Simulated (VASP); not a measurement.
# CsPb2Br5 (I4/mcm) in VASP: relaxation of cell and atoms with PBE

Aim: the relaxation of cell and atoms of CsPb2Br5 with PBE.

Program: VASP 6.6.1. These are calculated values, not measurements. Logs are shortened: lines on timing, memory, paths and dates and some standing lists are left out, and cuts for length are marked.

## (1) The cell of the first run

The structure is tetragonal, space group I4/mcm (No. 140). The conventional cell has a = 8.537 Å, b = 8.537 Å, c = 15.586 Å, α = 90.00°, β = 90.00°, γ = 90.00°. Cs (site symmetry 422) has 10 Br at 3.76 to 3.90 Å and 8 Pb at 5.03 Å within 5.1 Å. Within 3.8 Å of Pb (site symmetry m2m) lie 8 Br at 2.92 to 3.38 Å. Br (site symmetry 4/m) has 4 Pb at 3.18 Å and 8 Br at 3.79 Å and 2 Cs at 3.90 Å within 4.2 Å. Br (site symmetry m) has 3 Pb at 2.92 to 3.38 Å and 4 Br at 3.71 to 3.94 Å and 2 Cs at 3.76 Å within 4.0 Å.

## (2) Relaxation of cell and atoms, PBE

INCAR reads:

```
PREC = Accurate ; ENCUT = 600
EDIFF = 1E-6 ; ISMEAR = -1
SIGMA = 0.01 ; LREAL = Auto
LASPH = True ; NELM = 80
ALGO = Normal ; ISIF = 3
LWAVE = False ; LCHARG = False
GGA = PE ; IBRION = 2
NSW = 80 ; EDIFFG = -0.01
KPAR = 4
```

KPOINTS reads:

```
regular mesh
0
Gamma
  5 5 5
```

POSCAR reads:

```
CsPb2Br5
1.0
   -4.2686128000      4.2686128000      7.7929530000
    4.2686128000     -4.2686128000      7.7929530000
    4.2686128000      4.2686128000     -7.7929530000
Cs Pb Br
2 4 10
Direct
    0.7500000000      0.7500000000      0.0000000000
    0.2500000000      0.2500000000      0.0000000000
    0.6674201900      0.8325798100      0.5000000000
    0.3325798100      0.1674201900      0.5000000000
    0.8325798100      0.3325798100      0.1651596200
    0.1674201900      0.6674201900      0.8348403800
    0.5000000000      0.5000000000      0.0000000000
    0.0000000000      0.0000000000      0.0000000000
    0.7198828200      0.5273875800      0.5000000000
    0.2801171800      0.4726124200      0.5000000000
    0.0273875800      0.2198828200      0.5000000000
    0.9726124200      0.7801171800      0.5000000000
    0.5273875800      0.0273875800      0.8075047600
    0.4726124200      0.9726124200      0.1924952400
    0.2198828200      0.7198828200      0.1924952400
    0.7801171800      0.2801171800      0.8075047600
```

Potentials or basis: VASP PAW PBE potentials, release 64 (Cs_sv, Pb_d, Br).

Command:

```bash
> cat potpaw_PBE.64/Cs_sv/POTCAR potpaw_PBE.64/Pb_d/POTCAR potpaw_PBE.64/Br/POTCAR > POTCAR
> mpirun -np 4 vasp_std > vasp.out
```

OUTCAR:

```text
PREC = Accurate
   ENCUT = 600
   EDIFF = 1E-6
   ISMEAR = -1
   LREAL = Auto
   LASPH = True
   NELM = 80
   ISIF = 3
   GGA = PE
   IBRION = 2
   NSW = 80
   EDIFFG = -0.01

 ion  position               nearest neighbor table
   1  0.750  0.750  0.000-
   2  0.250  0.250  0.000-
   3  0.667  0.833  0.500-   9 2.92  12 2.92   8 3.18   7 3.18  14 3.38  15 3.38  16 3.38  13 3.38
                             4 4.04
   4  0.333  0.167  0.500-  10 2.92  11 2.92   7 3.18   8 3.18  14 3.38  15 3.38  16 3.38  13 3.38
                             3 4.04
   5  0.833  0.333  0.165-  16 2.92  13 2.92   7 3.18   8 3.18  11 3.38  12 3.38   9 3.38  10 3.38
                             6 4.04
   6  0.167  0.667  0.835-  15 2.92  14 2.92   7 3.18   8 3.18  11 3.38  12 3.38   9 3.38  10 3.38
                             5 4.04
   7  0.500  0.500  0.000-   3 3.18   5 3.18   6 3.18   4 3.18
   8  0.000  0.000  0.000-   4 3.18   5 3.18   6 3.18   3 3.18
   9  0.720  0.527  0.500-   3 2.92   5 3.38   6 3.38
  10  0.280  0.473  0.500-   4 2.92   5 3.38   6 3.38
  11  0.027  0.220  0.500-   4 2.92   5 3.38   6 3.38
  12  0.973  0.780  0.500-   3 2.92   5 3.38   6 3.38
  13  0.527  0.027  0.808-   5 2.92   4 3.38   3 3.38
  14  0.473  0.973  0.192-   6 2.92   4 3.38   3 3.38
  15  0.220  0.720  0.192-   6 2.92   4 3.38   3 3.38
  16  0.780  0.280  0.808-   5 2.92   4 3.38   3 3.38

  LATTYP: Found a body centered tetragonal cell.
 ALAT       =     8.5372256000
 C/A-ratio  =     1.8256406390

  Lattice vectors:

 A1 = (  -4.2686128000,   4.2686128000,   7.7929530000)
 A2 = (   4.2686128000,  -4.2686128000,   7.7929530000)
 A3 = (   4.2686128000,   4.2686128000,  -7.7929530000)

Analysis of symmetry for initial positions (statically):
=====================================================================
 Subroutine PRICEL returns:
 Original cell was already a primitive cell.

 Routine SETGRP: Setting up the symmetry group for a
 body centered tetragonal supercell.

 Subroutine GETGRP returns: Found 16 space group operations
 (whereof  8 operations were pure point group operations)
 out of a pool of 16 trial point group operations.

The static configuration has the point symmetry C_4h.
 The point group associated with its full space group is D_4h.

Analysis of symmetry for dynamics (positions and initial velocities):
=====================================================================
 Subroutine PRICEL returns:
 Original cell was already a primitive cell.

 Routine SETGRP: Setting up the symmetry group for a
 body centered tetragonal supercell.

[... 148 lines left out ...]
  Fermi-wavevector in a.u.,A,eV,Ry     =   1.036137  1.958015 14.606938  1.073580
  Thomas-Fermi vector in A             =   2.170513
   LORBIT       =      0    0 simple, 1 ext, 2 COOP (PROOUT), +10 PAW based schemes
   GGA     = PE    functional components
   LHFCALC =     F    Hartree Fock is set to
   AEXX    =    0.0000 exact exchange contribution
   IVDW    =     0    specifies the selected vdW correction
   LEPSILON=     F    determine dielectric tensor
   LRPA    =     F    only Hartree local field effects (RPA)
 conjugate gradient relaxation of ions
 non-spin polarized calculation
  energy-cutoff  :      600.00
  volume of cell :      567.98
 maximum number of plane-waves:     18986
   NGX = 39   NGY = 39   NGZ = 39

--------------------------------------- Ionic step        1  -------------------------------------------

 number of electron     143.9999995 magnetization

 Free energy of the ion-electron system (eV)
  ---------------------------------------------------
  ext. energy  EPLUGINS =         0.00000000
  ---------------------------------------------------
  free energy    TOTEN  =       -51.13407576 eV

  energy without entropy =      -51.13407576  energy(sigma->0) =      -51.13407576

------------------------ aborting loop because EDIFF is reached ----------------------------------------

  FORCE on cell =-STRESS in cart. coord.  units (eV):
  Direction    XX          YY          ZZ          XY          YZ          ZX
  --------------------------------------------------------------------------------------
  -------------------------------------------------------------------------------------
  Total        2.4569687      2.4569687      2.7105371      0.0000000     -0.0000000      0.0000000
  in kB        6.9306607      6.9306607      7.6459309      0.0000000     -0.0000000      0.0000000
  external PRESSURE =       7.1690841 kB  Pullay stress =       0.0000000 kB
[... 131 lines left out ...]
  FREE ENERGIE OF THE ION-ELECTRON SYSTEM (eV)
  ---------------------------------------------------
  free  energy   TOTEN  =       -51.1654125133 eV

  energy  without entropy=      -51.1654125133  energy(sigma->0) =      -51.16541251

[... ionic steps 4 to 10 ...]

--------------------------------------- Ionic step       11  -------------------------------------------

 number of electron     144.0000010 magnetization

------------------------ aborting loop because EDIFF is reached ----------------------------------------
[... 95 lines left out ...]
--------------------------------------- Ionic step       13  -------------------------------------------

 number of electron     144.0000013 magnetization

 Free energy of the ion-electron system (eV)
  ---------------------------------------------------
  ext. energy  EPLUGINS =         0.00000000
  ---------------------------------------------------
  free energy    TOTEN  =       -51.18374016 eV

  energy without entropy =      -51.18374016  energy(sigma->0) =      -51.18374016

 E-fermi :   0.6138     XC(G=0):  -8.0069

 val. band max:        0.3109835569   @ k =  -0.2000   0.4000   0.2000
 cond. band min:       3.4139679121   @ k =  -0.4000  -0.4000   0.4000
 fundamental gap:      3.1029843552
 Fermi energy:         0.6138086573

 k-point     1 :       0.0000    0.0000    0.0000
  band No.  band energies     occupation
      1     -19.2727      2.00000
      2     -19.2706      2.00000
      3     -15.4008      2.00000
      4     -15.3833      2.00000
      5     -15.3685      2.00000
      6     -15.3656      2.00000
[... 1555 lines left out ...]
     83       5.6551      0.00000
     84       5.6551      0.00000
 [bands above 84 left out]

------------------------ aborting loop because EDIFF is reached ----------------------------------------

  FORCE on cell =-STRESS in cart. coord.  units (eV):
  Direction    XX          YY          ZZ          XY          YZ          ZX
  --------------------------------------------------------------------------------------
  -------------------------------------------------------------------------------------
  Total       -0.0104557     -0.0104557     -0.0613089      0.0000000     -0.0000000      0.0000000
  in kB       -0.0281786     -0.0281786     -0.1652298      0.0000000     -0.0000000      0.0000000
  external PRESSURE =      -0.0738623 kB  Pullay stress =       0.0000000 kB
[... 31 lines left out ...]
  FREE ENERGIE OF THE ION-ELECTRON SYSTEM (eV)
  ---------------------------------------------------
  free  energy   TOTEN  =       -51.1837401642 eV

  energy  without entropy=      -51.1837401642  energy(sigma->0) =      -51.18374016

 reached required accuracy - stopping structural energy minimisation
```

OSZICAR:

```text
N       E                     dE             d eps       ncg     rms          rms(c)
DAV:   1     0.156155073058E+04    0.15616E+04   -0.66334E+04  3096   0.172E+03
DAV:   2     0.226015874736E+03   -0.13355E+04   -0.12646E+04  3342   0.398E+02
DAV:   3    -0.382301223530E+02   -0.26425E+03   -0.25932E+03  4300   0.197E+02
[... 119 lines left out ...]
DAV:   2    -0.511839282317E+02   -0.22007E-02   -0.24733E-02  4194   0.668E-01    0.756E-02
DAV:   3    -0.511838160350E+02    0.11220E-03   -0.33012E-04  4782   0.896E-02    0.526E-02
DAV:   4    -0.511837425386E+02    0.73496E-04   -0.16262E-04  4184   0.732E-02    0.177E-02
DAV:   5    -0.511837405327E+02    0.20059E-05   -0.45300E-05  4300   0.272E-02    0.608E-03
DAV:   6    -0.511837401642E+02    0.36857E-06   -0.21477E-06  2344   0.798E-03
  13 F= -.51183740E+02 E0= -.51183740E+02  d E =-.374932E-03
```

It took 50 min on 4 MPI ranks of Intel Xeon 6975P-C (Granite Rapids), shared host; peak memory 1.5 GiB.

What came out:

- Free energy: -51.1837 eV
- Relaxed volume: 37.16 Å³/atom
- Relaxed cell: a = 10.074 Å, b = 10.074 Å, c = 10.074 Å, α = 129.44°, β = 129.44°, γ = 74.31°
- Space group after relaxing (to 0.1 Å): I4/mcm (No. 140)
- Energy gained by relaxing: 3.1 meV/atom
- Ionic steps: 13
- Pressure after relaxing: 0.0 GPa
- Largest force after relaxing: 0.006 eV/Å
- Band gap on the k mesh: 3.10 eV (least direct gap 3.18 eV)

Forces in eV/Å, atoms in the order of the input:
```
Cs   0.000  0.000  0.000
Cs   0.000  0.000  0.000
Pb   0.002 -0.002  0.000
Pb  -0.002  0.002  0.000
Pb   0.002  0.002  0.000
Pb  -0.002 -0.002  0.000
Br   0.000  0.000  0.000
Br   0.000  0.000  0.000
Br   0.002 -0.002  0.005
Br  -0.002  0.002 -0.005
Br  -0.002  0.002  0.005
Br   0.002 -0.002 -0.005
Br   0.002  0.002  0.005
Br  -0.002 -0.002 -0.005
Br  -0.002 -0.002  0.005
Br   0.002  0.002 -0.005
```

The path:
```tsv
step	energy change (eV)	largest force (eV/Å)	pressure (GPa)	volume (Å³)
1	0.0000	0.0651	0.72	567.98
2	-0.0313	0.0602	0.05	581.14
3	-0.0313	0.0660	0.02	581.75
4	-0.0338	0.0591	0.02	582.72
5	-0.0399	0.0412	0.02	585.60
6	-0.0464	0.0108	0.01	591.39
7	-0.0467	0.0172	0.01	592.97
8	-0.0488	0.0111	-0.04	594.87
9	-0.0489	0.0151	-0.05	595.39
10	-0.0487	0.0353	0.09	592.64
11	-0.0493	0.0190	0.01	594.19
12	-0.0495	0.0113	0.00	594.31
13	-0.0497	0.0063	-0.01	594.49
```

Final structure:
```
Cs Pb Br
1.0
    -4.30228    4.30228    8.02951
     4.30228   -4.30228    8.02951
     4.30228    4.30228   -8.02951
Cs Pb Br
2 4 10
Direct
  0.75000 0.75000 0.00000
  0.25000 0.25000 0.00000
  0.66914 0.83086 0.50000
  0.33086 0.16914 0.50000
  0.83086 0.33086 0.16172
  0.16914 0.66914 0.83828
  0.50000 0.50000 0.00000
  0.00000 0.00000 0.00000
  0.72295 0.52973 0.50000
  0.27705 0.47027 0.50000
  0.02973 0.22295 0.50000
  0.97027 0.77705 0.50000
  0.52973 0.02973 0.80679
  0.47027 0.97027 0.19321
  0.22295 0.72295 0.19321
  0.77705 0.27705 0.80679
```

Caveat: spin-orbit coupling is left out, which moves the levels of the heavy elements. A k mesh can miss the band edges.
